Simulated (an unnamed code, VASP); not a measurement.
# AlCo: VASP beside the unnamed code, part 2 of 2

Wanted: the spread between two codes on one cell, functional and k mesh. The cell is taken from a series of runs on this material, whose earlier steps may have relaxed, scaled, displaced or heated it; both programs get it as it stands.

VASP 6.6.1 and the unnamed code.

So far: Set-up; the unnamed code: zone-centre phonons, LDA.

## (3) VASP: zone-centre phonons, LDA

Level of this step: LDA, no spin polarisation; plane waves and PAW (Al, Co) (VASP).

The same cell, functional (in two slightly different forms), mesh and smearing now go to VASP, with its own data sets.

Lines of VASP's logs that name or quote its potential files are left out.

INCAR reads:

```
SYSTEM = AlCo
PREC = Accurate
ENCUT = 600
EDIFF = 1E-08
NELM = 120
ISMEAR = 1
SIGMA = 0.2
LREAL = .FALSE.
ALGO = Normal
GGA = CA
NBANDS = 12
LASPH = .TRUE.
LORBIT = 11
LWAVE = .FALSE.
LCHARG = .FALSE.
ISIF = 2
IBRION = 8
GGA_COMPAT = .FALSE.
KPAR = 2
```

POSCAR reads:

```
AlCo
1.0
    2.7575858637      0.0000000000      0.0000000000
    0.0000000000      2.7575858637      0.0000000000
    0.0000000000      0.0000000000      2.9050675797
Al Co
1 1
Direct
    0.0000000000      0.0000000000      0.0000000000
    0.5000000000      0.5000000000      0.5000000000
```

KPOINTS reads:

```
Automatic mesh
0
Gamma
16 16 16
0 0 0
```

Potentials, in the order of the species: Al and Co (LDA family, release 64).

Started as:

```sh
mpirun -np 2 vasp_std
```

Numbers of over 12 decimals in the logs are rounded to 6 here.

Output:

```text
[banner, memory and clock lines left out]
running    2 mpi-ranks, on    1 nodes
 distrk:  each k-point on    1 cores,    2 groups
 distr:  one band on    1 cores,    1 groups

 POSCAR found type information on POSCAR AlCo
 POSCAR found :  2 types and       2 ions
 LDA part: xc-table for (Slater(with rela. corr.)+CA(PZ))
 , standard interpolation
 POSCAR, INCAR and KPOINTS ok, starting setup
 FFT: planning ... GRIDC
 FFT: planning ... GRID_SOFT
 FFT: planning ... GRID
 WAVECAR not read
 entering main loop
       N       E                     dE             d eps       ncg     rms          rms(c)
DAV:   1     0.387174398562E+02    0.38717E+02   -0.59229E+03  9904   0.121E+03
DAV:   2    -0.135535832459E+02   -0.52271E+02   -0.48135E+02  9984   0.193E+02
DAV:   3    -0.153120486604E+02   -0.17585E+01   -0.17413E+01 11748   0.417E+01
DAV:   4    -0.153376345529E+02   -0.25586E-01   -0.25577E-01 10892   0.450E+00
DAV:   5    -0.153384083473E+02   -0.77379E-03   -0.77377E-03 11932   0.868E-01    0.127E+01
DAV:   6    -0.176588703182E+02   -0.23205E+01   -0.56619E+01 10876   0.105E+02    0.166E+01
DAV:   7    -0.137421132124E+02    0.39168E+01   -0.26587E+01 10936   0.675E+01    0.195E+00
DAV:   8    -0.137040147423E+02    0.38098E-01   -0.18867E-01 10548   0.353E+00    0.112E+00
DAV:   9    -0.136896623327E+02    0.14352E-01   -0.21637E-02 13276   0.186E+00    0.299E-01
DAV:  10    -0.136891593028E+02    0.50303E-03   -0.40988E-04 10848   0.165E-01    0.138E-01
DAV:  11    -0.136891413272E+02    0.17976E-04   -0.18774E-05 12508   0.453E-02    0.176E-02
DAV:  12    -0.136891397628E+02    0.15644E-05   -0.16873E-06 11796   0.129E-02    0.563E-03
DAV:  13    -0.136891397249E+02    0.37917E-07   -0.11881E-07 13396   0.372E-03    0.211E-03
DAV:  14    -0.136891397185E+02    0.63294E-08   -0.82375E-09  6928   0.933E-04
   1 F= -.13689140E+02 E0= -.13688763E+02  d E =-.113130E-02
 Linear response reoptimize wavefunctions to high precision
DAV:   1    -0.136891397182E+02    0.29911E-09   -0.10337E-09  7312   0.355E-04
DAV:   2    -0.136891397182E+02   -0.23988E-10   -0.15519E-10  5544   0.155E-04
 Linear response DOF=           4
 Linear response progress:
  Degree of freedom:   1/  4
       N       E                     dE             d eps       ncg     rms          rms(c)
RMM:   1    -0.571233671757E-02   -0.57123E-02    0.18174E-04 38431   0.612E-01
RMM:   2    -0.541330574317E-02    0.29903E-03   -0.90301E-05 25711   0.217E-01    0.584E-02
RMM:   3    -0.539837310377E-02    0.14933E-04   -0.10091E-04 28276   0.795E-02    0.291E-02
RMM:   4    -0.546718002641E-02   -0.68807E-04   -0.42551E-05 28260   0.482E-02    0.560E-03
RMM:   5    -0.547140783921E-02   -0.42278E-05   -0.29186E-06 29149   0.119E-02    0.218E-03
RMM:   6    -0.547240862528E-02   -0.10008E-05   -0.11085E-07 28703   0.298E-03    0.806E-04
RMM:   7    -0.547248447623E-02   -0.75851E-07   -0.16388E-08 26974   0.150E-03    0.522E-04
RMM:   8    -0.547259154394E-02   -0.10707E-06   -0.49930E-09 31337   0.460E-04    0.267E-04
RMM:   9    -0.547274609340E-02   -0.15455E-06   -0.35011E-10 31302   0.137E-04    0.122E-05
RMM:  10    -0.547272928348E-02    0.16810E-07   -0.57375E-11 30926   0.444E-05    0.143E-05
RMM:  11    -0.547273427773E-02   -0.49943E-08   -0.14202E-11 31156   0.131E-05    0.587E-07
 first order change of Fermi-energy  -0.39252E-04
 force on displaced ion       1 direction 1 :  -7.708   0.000   0.000
 Linear response progress:
  Degree of freedom:   2/  4
       N       E                     dE             d eps       ncg     rms          rms(c)
RMM:   1    -0.669850861559E-02   -0.66985E-02    0.47573E-03 21118   0.710E-01
RMM:   2    -0.637302997412E-02    0.32548E-03    0.31633E-05 13985   0.281E-01    0.684E-02
RMM:   3    -0.634785553496E-02    0.25174E-04   -0.20036E-04 15695   0.110E-01    0.318E-02
RMM:   4    -0.642469535708E-02   -0.76840E-04   -0.58847E-05 15698   0.572E-02    0.678E-03
RMM:   5    -0.643001525538E-02   -0.53199E-05   -0.36323E-06 16007   0.141E-02    0.311E-03
RMM:   6    -0.643144203595E-02   -0.14268E-05   -0.28041E-07 14429   0.601E-03    0.195E-03
RMM:   7    -0.643173464097E-02   -0.29261E-06   -0.56982E-08 14164   0.341E-03    0.515E-04
RMM:   8    -0.643153006699E-02    0.20457E-06   -0.99191E-09 17100   0.867E-04    0.330E-04
RMM:   9    -0.643177835925E-02   -0.24829E-06   -0.78628E-10 17102   0.217E-04    0.309E-05
RMM:  10    -0.643178065730E-02   -0.22981E-08   -0.13264E-10 17495   0.661E-05    0.228E-05
 first order change of Fermi-energy  -0.39336E-04
 force on displaced ion       1 direction 3 :   0.000  -0.000  -7.930
 Linear response progress:
  Degree of freedom:   3/  4
       N       E                     dE             d eps       ncg     rms          rms(c)
RMM:   1    -0.168723048174E+00   -0.16872E+00   -0.10386E-01 26100   0.262E+00
RMM:   2    -0.168631438067E+00    0.91610E-04   -0.28770E-03 26202   0.552E-01    0.162E-01
RMM:   3    -0.168546945809E+00    0.84492E-04   -0.19282E-04 27680   0.116E-01    0.971E-02
RMM:   4    -0.168869879798E+00   -0.32293E-03   -0.20584E-04 29300   0.107E-01    0.690E-03
RMM:   5    -0.168845883606E+00    0.23996E-04   -0.54195E-06 30078   0.238E-02    0.510E-03
RMM:   6    -0.168837028079E+00    0.88555E-05   -0.35545E-07 27201   0.698E-03    0.391E-03
RMM:   7    -0.168812473321E+00    0.24555E-04   -0.90442E-08 25579   0.413E-03    0.190E-04
RMM:   8    -0.168810541502E+00    0.19318E-05   -0.22292E-08 31596   0.123E-03    0.136E-04
RMM:   9    -0.168811053262E+00   -0.51176E-06   -0.26234E-09 31760   0.330E-04    0.521E-05
RMM:  10    -0.168811331013E+00   -0.27775E-06   -0.71684E-10 31841   0.125E-04    0.140E-05
RMM:  11    -0.168811264032E+00    0.66981E-07   -0.20784E-10 31948   0.441E-05    0.353E-06
RMM:  12    -0.168811265739E+00   -0.17070E-08   -0.24213E-10 33250   0.223E-05    0.168E-06
 first order change of Fermi-energy   0.14016E-02
 force on displaced ion       2 direction 1 :  -7.711   0.000   0.000
 Linear response progress:
  Degree of freedom:   4/  4
       N       E                     dE             d eps       ncg     rms          rms(c)
RMM:   1    -0.171214122863E+00   -0.17121E+00   -0.10867E-01 14530   0.261E+00
RMM:   2    -0.170510959343E+00    0.70316E-03   -0.28342E-03 14490   0.566E-01    0.161E-01
RMM:   3    -0.170507348680E+00    0.36107E-05   -0.21703E-04 15281   0.118E-01    0.950E-02
RMM:   4    -0.170900332704E+00   -0.39298E-03   -0.16088E-04 16258   0.928E-02    0.927E-03
RMM:   5    -0.170889868542E+00    0.10464E-04   -0.69174E-06 16442   0.263E-02    0.677E-03
RMM:   6    -0.170884294119E+00    0.55744E-05   -0.94743E-07 14327   0.123E-02    0.335E-03
RMM:   7    -0.170864715958E+00    0.19578E-04   -0.24459E-07 16978   0.380E-03    0.548E-04
RMM:   8    -0.170861230740E+00    0.34852E-05   -0.10135E-08 16544   0.112E-03    0.145E-04
RMM:   9    -0.170860922328E+00    0.30841E-06   -0.33186E-09 17533   0.364E-04    0.352E-05
RMM:  10    -0.170860821619E+00    0.10071E-06   -0.59307E-10 18014   0.102E-04    0.126E-05
RMM:  11    -0.170860770366E+00    0.51252E-07   -0.10189E-09 17208   0.412E-05    0.162E-06
RMM:  12    -0.170860781138E+00   -0.10772E-07   -0.94628E-10 17871   0.219E-05    0.111E-06
RMM:  13    -0.170860782398E+00   -0.12595E-08   -0.94214E-10 16570   0.172E-05    0.201E-07
 first order change of Fermi-energy   0.41057E-02
 force on displaced ion       2 direction 3 :   0.000  -0.000  -7.941
 Linear response finished
```

From OUTCAR (step 3):

```text
ion  position               nearest neighbor table
   1  0.000  0.000  0.000-   2 2.43   2 2.43   2 2.43   2 2.43   2 2.43   2 2.43   2 2.43   2 2.43

  LATTYP: Found a simple tetragonal cell.
 ALAT       =     2.7575858637
 C/A-ratio  =     1.0534821845

 Subroutine GETGRP returns: Found 16 space group operations
 (whereof 16 operations were pure point group operations)

The static configuration has the point symmetry D_4h.

 Found    405 irreducible k-points:

   k-points           NKPTS =    405   k-points in BZ     NKDIM =    405   number of bands    NBANDS=     12

   dimension x,y,z NGX =    24 NGY =   24 NGZ =   24
   dimension x,y,z NGXF=    48 NGYF=   48 NGZF=   48

   ENCUT  =  600.0 eV  44.10 Ry    6.64 a.u.   5.51  5.51  5.80*2*pi/ulx,y,z

   NELECT =      12.0000    total number of electrons

 k-points in reciprocal lattice and weights: Automatic mesh
   0.00000000  0.00000000  0.00000000       0.000
   0.06250000  0.00000000  0.00000000       0.001
   0.12500000  0.00000000  0.00000000       0.001
   0.18750000  0.00000000  0.00000000       0.001
   0.25000000  0.00000000  0.00000000       0.001
   0.31250000  0.00000000  0.00000000       0.001
   0.37500000  0.00000000  0.00000000       0.001
   0.43750000  0.00000000  0.00000000       0.001
   0.50000000  0.00000000  0.00000000       0.000
[...]
0.50000000  0.43750000  0.50000000       0.001
   0.50000000  0.50000000  0.50000000       0.000

 average (electrostatic) potential at core
       1 -66.8420       2 -77.1132

  Total        0.0459196      0.0459196     -0.9135057      0.0000000     -0.0000000      0.0000000
  in kB        3.3303848      3.3303848    -66.2533033      0.0000000     -0.0000000      0.0000000
  external PRESSURE =     -19.8641779 kB  Pullay stress =       0.0000000 kB

  energy-cutoff  :      600.00
  volume of cell :       22.09
      direct lattice vectors                 reciprocal lattice vectors
     2.757585864  0.000000000  0.000000000     0.362636034  0.000000000  0.000000000
     0.000000000  2.757585864  0.000000000     0.000000000  0.362636034  0.000000000
     0.000000000  0.000000000  2.905067580     0.000000000  0.000000000  0.344226071

 POSITION                                       TOTAL-FORCE (eV/Angst)
 -----------------------------------------------------------------------------------
      0.00000      0.00000      0.00000         0.000000      0.000000      0.000000
      1.37879      1.37879      1.45253         0.000000      0.000000      0.000000
 -----------------------------------------------------------------------------------
    total drift:                                0.000000      0.000000     -0.000000

 Eigenvectors and eigenvalues of the dynamical matrix
 ----------------------------------------------------

   1 f  =   10.235579 THz    64.312039 2PiTHz  341.422160 cm-1    42.330934 meV
             X         Y         Z           dx          dy          dz
      0.000000  0.000000  0.000000     0.000000    0.000000    0.828051
      1.378793  1.378793  1.452534    -0.000000   -0.000000   -0.560653

   2 f  =   10.089626 THz    63.394993 2PiTHz  336.553711 cm-1    41.727323 meV
             X         Y         Z           dx          dy          dz
      0.000000  0.000000  0.000000     0.761084    0.326527   -0.000000
      1.378793  1.378793  1.452534    -0.515072   -0.220981    0.000000

   3 f  =   10.089626 THz    63.394993 2PiTHz  336.553711 cm-1    41.727323 meV
             X         Y         Z           dx          dy          dz
      0.000000  0.000000  0.000000    -0.326527    0.761084   -0.000000
      1.378793  1.378793  1.452534     0.220981   -0.515072    0.000000

   4 f/i=    0.000923 THz     0.005797 2PiTHz    0.030773 cm-1     0.003815 meV
             X         Y         Z           dx          dy          dz
      0.000000  0.000000  0.000000    -0.027458    0.559801   -0.000000
      1.378793  1.378793  1.452534    -0.040573    0.827177   -0.000000

   5 f/i=    0.000923 THz     0.005797 2PiTHz    0.030773 cm-1     0.003815 meV
             X         Y         Z           dx          dy          dz
      0.000000  0.000000  0.000000    -0.559801   -0.027458    0.000000
      1.378793  1.378793  1.452534    -0.827177   -0.040573    0.000000

   6 f/i=    0.003141 THz     0.019735 2PiTHz    0.104772 cm-1     0.012990 meV
             X         Y         Z           dx          dy          dz
      0.000000  0.000000  0.000000     0.000000    0.000000    0.560653
      1.378793  1.378793  1.452534     0.000000    0.000000    0.828051

 ELASTIC MODULI CONTR FROM IONIC RELAXATION (kBar)
 Direction    XX          YY          ZZ          XY          YZ          ZX
 --------------------------------------------------------------------------------
 XX           0.0000      0.0000      0.0000      0.0000      0.0000      0.0000
 YY           0.0000      0.0000      0.0000      0.0000      0.0000      0.0000
 ZZ           0.0000      0.0000      0.0000      0.0000      0.0000      0.0000
 XY           0.0000      0.0000      0.0000      0.0000      0.0000      0.0000
 YZ           0.0000      0.0000      0.0000      0.0000      0.0000      0.0000
 ZX           0.0000      0.0000      0.0000      0.0000      0.0000      0.0000
 --------------------------------------------------------------------------------
```

This run has no spin polarisation, so a moment on Co, if there is one, isn't seen.

## (4) Differences

Known differences besides the potentials themselves: the two LDA forms differ slightly; the data sets hold 20 valence electrons in the unnamed code (on its PAW soft_1 files) and 12 in VASP; the cutoff is 420 eV in the unnamed code and 600 eV in VASP; VASP's log shows a relativistic correction to its local exchange, the unnamed code's none. Total energies have different zeros and are not compared.

The two programs side by side:

| quantity | unnamed code | VASP | difference |
| --- | --- | --- | --- |
| optical mode 1 to 2 (cm⁻¹) | 334.4 | 336.6 | -0.63 % |
| optical mode 3 (cm⁻¹) | 338.8 | 341.4 | -0.77 % |

Modes are paired by rising frequency, not by their patterns, so a pair may set unlike modes beside each other; they are those without the splitting of longitudinal modes.

## (5) Outcome

* r.m.s. difference of the optical zone-centre modes, each program's sorted by frequency (zone-centre phonons, LDA): 2.3 cm⁻¹
* difference in optical mode 3 (zone-centre phonons, LDA): -0.8 %

In words: The r.m.s. difference of the optical zone-centre modes, each program's sorted by frequency is 2.3 cm⁻¹ (zone-centre phonons, LDA). The data sets hold unlike numbers of valence electrons (20 in the unnamed code and 12 in VASP), so part of the differences may come from the potentials. Among the rows given in per cent, the largest difference of the zone-centre phonons, LDA pair is in optical mode 3, -0.8 %. How closely two codes agree says nothing of how well the functional describes the real material.

[Lines on the potential files, build, host, timing and source positions are cut from VASP's logs without a mark.]

[Logs are printed without paths, hosts, clocks, repeated set-up lines and the standing remarks that a program may print on its own settings, such as how far it seeks lower states.]

[Hosts, paths, dates, database ids (printed as entryN), source tags and the programs' standing remarks are cut or masked in the printed files.]

[VASP runs that did not converge can be left out without a line of their own.]
